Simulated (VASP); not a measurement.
# Y3Mg (Fm-3m) in VASP: a series of runs

Runs on Y3Mg. Level: r2SCAN. Tasks: single point.

All numbers are computed with VASP 6.6.1; they aren't measurements. Logs are shortened: lines on timing, memory, paths and dates and some standing lists are left out, and cuts for length are marked.

## 1. The cell of the first run

It takes space group Fm-3m (No. 225, cubic). Conventional cell: a = 7.677 Å, b = 7.677 Å, c = 7.677 Å, α = 90.00°, β = 90.00°, γ = 90.00°. Within 4.4 Å of Y (site symmetry m-3m) lie 8 Y at 3.32 Å and 6 Mg at 3.84 Å. Y (site symmetry -43m) has 10 Y at 3.32 to 3.84 Å and 4 Mg at 3.32 Å within 4.4 Å. Within 4.4 Å of Mg (site symmetry m-3m) lie 14 Y at 3.32 to 3.84 Å.

## 2. Single point, r2SCAN

The input, POSCAR:

```
Y3Mg
1.0
    0.0000000000      3.8385571463      3.8385571463
    3.8385571463      0.0000000000      3.8385571463
    3.8385571463      3.8385571463      0.0000000000
Y Mg
3 1
Direct
    0.5000000000      0.5000000000      0.5000000000
    0.2500000000      0.2500000000      0.2500000000
    0.7500000000      0.7500000000      0.7500000000
    0.0000000000      0.0000000000      0.0000000000
```

The input, INCAR.step1:

```
SYSTEM = Y3Mg
ALGO     = Normal         ! electronic algorithm
EDIFF    = 1E-4           ! SCF threshold, eV
ENCUT    = 520            ! plane-wave cutoff, eV
GGA      = PE             ! functional
ISMEAR   = -1             ! smearing method
LASPH    = .True.         ! aspherical terms in the spheres
LCHARG   = .False.        ! write CHGCAR
LREAL    = .False.        ! projectors in reciprocal space
LWAVE    = .True.         ! write WAVECAR
NBANDS   = 26             ! bands
NELM     = 60             ! most SCF steps
PREC     = Accurate       ! precision mode
SIGMA    = 0.1            ! smearing width, eV
```

The input, INCAR.step2:

```
SYSTEM = Y3Mg
ALGO     = Normal         ! electronic algorithm
EDIFF    = 1E-6           ! SCF threshold, eV
ENCUT    = 520            ! plane-wave cutoff, eV
ISIF     = 2              ! what is computed and relaxed
ISMEAR   = -1             ! smearing method
ISTART   = 1            
LASPH    = .True.         ! aspherical terms in the spheres
LCHARG   = .False.        ! write CHGCAR
LMIXTAU  = .True.       
LREAL    = .False.        ! projectors in reciprocal space
LWAVE    = .False.        ! write WAVECAR
METAGGA  = R2SCAN         ! meta-GGA
NBANDS   = 26             ! bands
NELM     = 60             ! most SCF steps
PREC     = Accurate       ! precision mode
SIGMA    = 0.1            ! smearing width, eV
```

The input, KPOINTS:

```
k-points
0
Gamma
  5 5 5
  0 0 0
```

Potentials or basis: VASP PAW PBE potentials, release 64 (Y_sv, Mg).

Command:

```console
$ cat potpaw_PBE.64/Y_sv/POTCAR potpaw_PBE.64/Mg/POTCAR > POTCAR
$ cp INCAR.step1 INCAR
$ mpirun -np 1 vasp_std > vasp.out
$ cp INCAR.step2 INCAR
$ mpirun -np 1 vasp_std > vasp.out
```

OUTCAR:

```text
SYSTEM = Y3Mg
   EDIFF = 1E-6
   ENCUT = 520
   ISIF = 2
   ISMEAR = -1
   ISTART = 1
   LASPH = .True.
   LREAL = .False.
   METAGGA = R2SCAN
   NELM = 60
   PREC = Accurate

 ion  position               nearest neighbor table
   1  0.500  0.500  0.500-   2 3.32   2 3.32   2 3.32   2 3.32   3 3.32   3 3.32   3 3.32   3 3.32
                             4 3.84   4 3.84   4 3.84   4 3.84   4 3.84   4 3.84
   2  0.250  0.250  0.250-   4 3.32   4 3.32   4 3.32   1 3.32   4 3.32   1 3.32   1 3.32   1 3.32
                             3 3.84   3 3.84   3 3.84   3 3.84   3 3.84   3 3.84
   3  0.750  0.750  0.750-   1 3.32   1 3.32   1 3.32   1 3.32   4 3.32   4 3.32   4 3.32   4 3.32
                             2 3.84   2 3.84   2 3.84   2 3.84   2 3.84   2 3.84
   4  0.000  0.000  0.000-   3 3.32   3 3.32   3 3.32   2 3.32   3 3.32   2 3.32   2 3.32   2 3.32
                             1 3.84   1 3.84   1 3.84   1 3.84   1 3.84   1 3.84

  LATTYP: Found a face centered cubic cell.
 ALAT       =     7.6771142926

  Lattice vectors:

 A1 = (   0.0000000000,   3.8385571463,   3.8385571463)
 A2 = (   3.8385571463,   0.0000000000,   3.8385571463)
 A3 = (   3.8385571463,   3.8385571463,   0.0000000000)

Analysis of symmetry for initial positions (statically):
=====================================================================
 Subroutine PRICEL returns:
 Original cell was already a primitive cell.

 Routine SETGRP: Setting up the symmetry group for a
 face centered cubic supercell.

 Subroutine GETGRP returns: Found 48 space group operations
 (whereof 48 operations were pure point group operations)
 out of a pool of 48 trial point group operations.

The static configuration has the point symmetry O_h .

Analysis of symmetry for dynamics (positions and initial velocities):
=====================================================================
 Subroutine PRICEL returns:
 Original cell was already a primitive cell.

 Routine SETGRP: Setting up the symmetry group for a
 face centered cubic supercell.

 Subroutine GETGRP returns: Found 48 space group operations
 (whereof 48 operations were pure point group operations)
 out of a pool of 48 trial point group operations.

The dynamic configuration has the point symmetry O_h .

 Subroutine INISYM returns: Found 48 space group operations
 (whereof 48 operations are pure point group operations),
 and found     1 'primitive' translations

----------------------------------------------------------------------------------------

                                     Primitive cell

  volume of cell :     113.1186

  direct lattice vectors                    reciprocal lattice vectors
     0.000000000  3.838557146  3.838557146    -0.130257277  0.130257277  0.130257277
     3.838557146  0.000000000  3.838557146     0.130257277 -0.130257277  0.130257277
     3.838557146  3.838557146  0.000000000     0.130257277  0.130257277 -0.130257277

  length of vectors
     5.428539576  5.428539576  5.428539576     0.225612221  0.225612221  0.225612221

  position of ions in fractional coordinates (direct lattice)
     0.500000000  0.500000000  0.500000000
     0.250000000  0.250000000  0.250000000
     0.750000000  0.750000000  0.750000000
     0.000000000  0.000000000  0.000000000

  ion indices of the primitive-cell ions
   primitive index   ion index
                 1           1
                 2           2
                 3           3
                 4           4

----------------------------------------------------------------------------------------

 KPOINTS: k-points

Automatic generation of k-mesh.
 Grid dimensions read from file:
 generate k-points for:    5    5    5

 Generating k-lattice:

  Cartesian coordinates                     Fractional coordinates (reciprocal lattice)
    -0.026051455  0.026051455  0.026051455     0.200000000  0.000000000  0.000000000
     0.026051455 -0.026051455  0.026051455     0.000000000  0.200000000  0.000000000
     0.026051455  0.026051455 -0.026051455     0.000000000  0.000000000  0.200000000

  Length of vectors
     0.045122444  0.045122444  0.045122444

  Shift w.r.t. Gamma in fractional coordinates (k-lattice)
     0.000000000  0.000000000  0.000000000

 Subroutine IBZKPT returns following result:
 ===========================================

 Found     10 irreducible k-points:

 Following reciprocal coordinates:
            Coordinates               Weight
  0.000000  0.000000  0.000000      1.000000
  0.200000  0.000000  0.000000      8.000000
  0.400000  0.000000  0.000000      8.000000
  0.200000  0.200000  0.000000      6.000000
  0.400000  0.200000  0.000000     24.000000
 -0.400000  0.200000  0.000000     24.000000
 -0.200000  0.200000  0.000000     12.000000
  0.400000  0.400000  0.000000      6.000000
 -0.400000  0.400000  0.000000     12.000000
 -0.400000  0.400000  0.200000     24.000000
   k-points           NKPTS =     10   k-points in BZ     NKDIM =     10   number of bands    NBANDS=     26
   number of dos      NEDOS =    301   number of ions     NIONS =      4
   total plane-waves  NPLWV =  64000
   dimension x,y,z NGX =    40 NGY =   40 NGZ =   40
   dimension x,y,z NGXF=    80 NGYF=   80 NGZF=   80
   ions per type =               3   1
   NGX,Y,Z   is equivalent  to a cutoff of  12.25, 12.25, 12.25 a.u.
   NGXF,Y,Z  is equivalent  to a cutoff of  24.50, 24.50, 24.50 a.u.
 SYSTEM =  Y3Mg
   PREC   = accura    normal or accurate (medium, high low for compatibility)
   ISTART =      1    job   : 0-new  1-cont  2-samecut
   ICHARG =      0    charge: 1-file 2-atom 10-const
   ISPIN  =      1    spin polarized calculation?
   LNONCOLLINEAR =      F non collinear calculations
   LSORBIT =      F    spin-orbit coupling
   LASPH  =      T    aspherical Exc in radial PAW
   ENCUT  =  520.0 eV  38.22 Ry    6.18 a.u.  10.09 10.09 10.09*2*pi/ulx,y,z
   NELM   =     60;   NELMIN=  2; NELMDL=  0     # of ELM steps
   EDIFF  = 0.1E-05   stopping-criterion for ELM
   LREAL  =      F    real-space projection
   EDIFFG = 0.1E-04   stopping-criterion for IOM
   NSW    =      0    number of steps for IOM
   IBRION =     -1    ionic relax: 0-MD 1-quasi-New 2-CG
   NFREE  =      0    steps in history (QN), initial steepest desc. (CG)
   ISIF   =      2    stress and relaxation
   ISYM   =      2    0-nonsym 1-usesym 2-fastsym
   POTIM  = 0.5000    time-step for ionic-motion
   TEBEG  =    0.0;   TEEND  =   0.0 temperature during run
   PSTRESS=    0.0 pullay stress
   NELECT =      35.0000    total number of electrons
   NUPDOWN=      -1.0000    fix difference up-down
   EMIN   =  10.00;   EMAX   =-10.00  energy-range for DOS
   EFERMI =   0.00;   METHOD = LEGACY
   ISMEAR =    -1;   SIGMA  =   0.10  broadening in eV -4-tet -1-fermi 0-gaus
   EFERMI_NEDOS =   21; number of points for ismear=-14 and -15
   IALGO  =     38    algorithm
   IMIX   =      4    mixing-type and parameters
     AMIX     =   0.40;   BMIX     =  1.00
     AMIX_MAG =   1.60;   BMIX_MAG =  1.00
  volume/ion in A,a.u.               =      28.28       190.84
  Fermi-wavevector in a.u.,A,eV,Ry     =   1.107268  2.092434 16.681327  1.226043
  Thomas-Fermi vector in A             =   2.243780
   LORBIT       =      0    0 simple, 1 ext, 2 COOP (PROOUT), +10 PAW based schemes
   METAGGA = R2SCAN    functional components
   LHFCALC =     F    Hartree Fock is set to
   AEXX    =    0.0000 exact exchange contribution
   IVDW    =     0    specifies the selected vdW correction
   LEPSILON=     F    determine dielectric tensor
   LRPA    =     F    only Hartree local field effects (RPA)
 non-spin polarized calculation
  energy-cutoff  :      520.00
  volume of cell :      113.12
 maximum number of plane-waves:      3071
   NGX = 21   NGY = 21   NGZ = 21

 number of electron      35.0000001 magnetization

 Free energy of the ion-electron system (eV)
  ---------------------------------------------------
  ext. energy  EPLUGINS =         0.00000000
  ---------------------------------------------------
  free energy    TOTEN  =       -64.76478954 eV

  energy without entropy =      -64.57831890  energy(sigma->0) =      -64.67155422

 E-fermi :   3.4232     XC(G=0): -10.1627

 val. band max:        3.4106387461   @ k =   0.4000   0.4000   0.0000
 cond. band min:       3.4313119429   @ k =   0.4000   0.4000   0.0000
 fundamental gap:      0.0206731968
 Fermi energy:         3.4232400922

 k-point     1 :       0.0000    0.0000    0.0000
  band No.  band energies     occupation
      1     -40.9663      2.00000
      2     -40.7925      2.00000
      3     -40.7791      2.00000
      4     -20.4471      2.00000
      5     -20.4471      2.00000
      6     -20.4471      2.00000
[... 18 lines left out ...]
     25       7.3746      0.00000
     26       7.8031      0.00000

 k-point     2 :       0.2000    0.0000    0.0000
  band No.  band energies     occupation
      1     -40.9566      2.00000
      2     -40.7956      2.00000
      3     -40.7860      2.00000
      4     -20.4784      2.00000
      5     -20.4764      2.00000
      6     -20.4764      2.00000
[... 18 lines left out ...]
     25       7.6742      0.00000
     26       7.7287      0.00000

 k-point     3 :       0.4000    0.0000    0.0000
  band No.  band energies     occupation
      1     -40.9383      2.00000
      2     -40.8056      2.00000
      3     -40.7945      2.00000
      4     -20.5125      2.00000
      5     -20.5125      2.00000
      6     -20.4789      2.00000
[... 166 lines left out ...]
 k-point     9 :      -0.4000    0.4000    0.0000
  band No.  band energies     occupation
      1     -40.9228      2.00000
      2     -40.8115      2.00000
      3     -40.8044      2.00000
      4     -20.5873      2.00000
      5     -20.5827      2.00000
      6     -20.3846      2.00000
[... 18 lines left out ...]
     25       6.3498      0.00000
     26       6.8673      0.00000

 k-point    10 :      -0.4000    0.4000    0.2000
  band No.  band energies     occupation
      1     -40.9257      2.00000
      2     -40.8073      2.00000
      3     -40.8055      2.00000
      4     -20.5940      2.00000
      5     -20.5183      2.00000
      6     -20.4547      2.00000
[... 18 lines left out ...]
     25       6.4081      0.00000
     26       7.0743      0.00000

------------------------ aborting loop because EDIFF is reached ----------------------------------------

  FORCE on cell =-STRESS in cart. coord.  units (eV):
  Direction    XX          YY          ZZ          XY          YZ          ZX
  --------------------------------------------------------------------------------------
  -------------------------------------------------------------------------------------
  Total        2.2687650      2.2687650      2.2687650      0.0000000      0.0000000      0.0000000
  in kB       32.1340948     32.1340948     32.1340948      0.0000000      0.0000000      0.0000000
  external PRESSURE =      32.1340948 kB  Pullay stress =       0.0000000 kB

 VOLUME and BASIS-vectors are now :
 -----------------------------------------------------------------------------
  energy-cutoff  :      520.00
  volume of cell :      113.12
      direct lattice vectors                 reciprocal lattice vectors
     0.000000000  3.838557146  3.838557146    -0.130257277  0.130257277  0.130257277
     3.838557146  0.000000000  3.838557146     0.130257277 -0.130257277  0.130257277
     3.838557146  3.838557146  0.000000000     0.130257277  0.130257277 -0.130257277

 POSITION                                       TOTAL-FORCE (eV/Angst)
 -----------------------------------------------------------------------------------
      3.83856      3.83856      3.83856         0.000000      0.000000     -0.000000
      1.91928      1.91928      1.91928        -0.000000     -0.000000     -0.000000
      5.75784      5.75784      5.75784         0.000000      0.000000      0.000000
      0.00000      0.00000      0.00000         0.000000      0.000000     -0.000000
 -----------------------------------------------------------------------------------
    total drift:                               -0.000000     -0.000000      0.000000

  FREE ENERGIE OF THE ION-ELECTRON SYSTEM (eV)
  ---------------------------------------------------
  free  energy   TOTEN  =       -64.7647895383 eV

  energy  without entropy=      -64.5783189041  energy(sigma->0) =      -64.67155422
```

Run time: 1.8 min. Hardware: 1 thread of Intel Xeon Platinum 8488C (Sapphire Rapids), shared host; peak memory 0.27 GiB.

What came out:

| Quantity | Value |
| --- | --- |
| Free energy | -64.7648 eV |
| Pressure | 3.2 GPa |
| Band gap on the k mesh | zero (an odd number of electrons rules out a gap without spin polarisation) |

Caveat: the cell stands under pressure; the PAW data sets were made with another functional, which shifts forces and pressure a little.

(Part 1 of 2 ends here.)
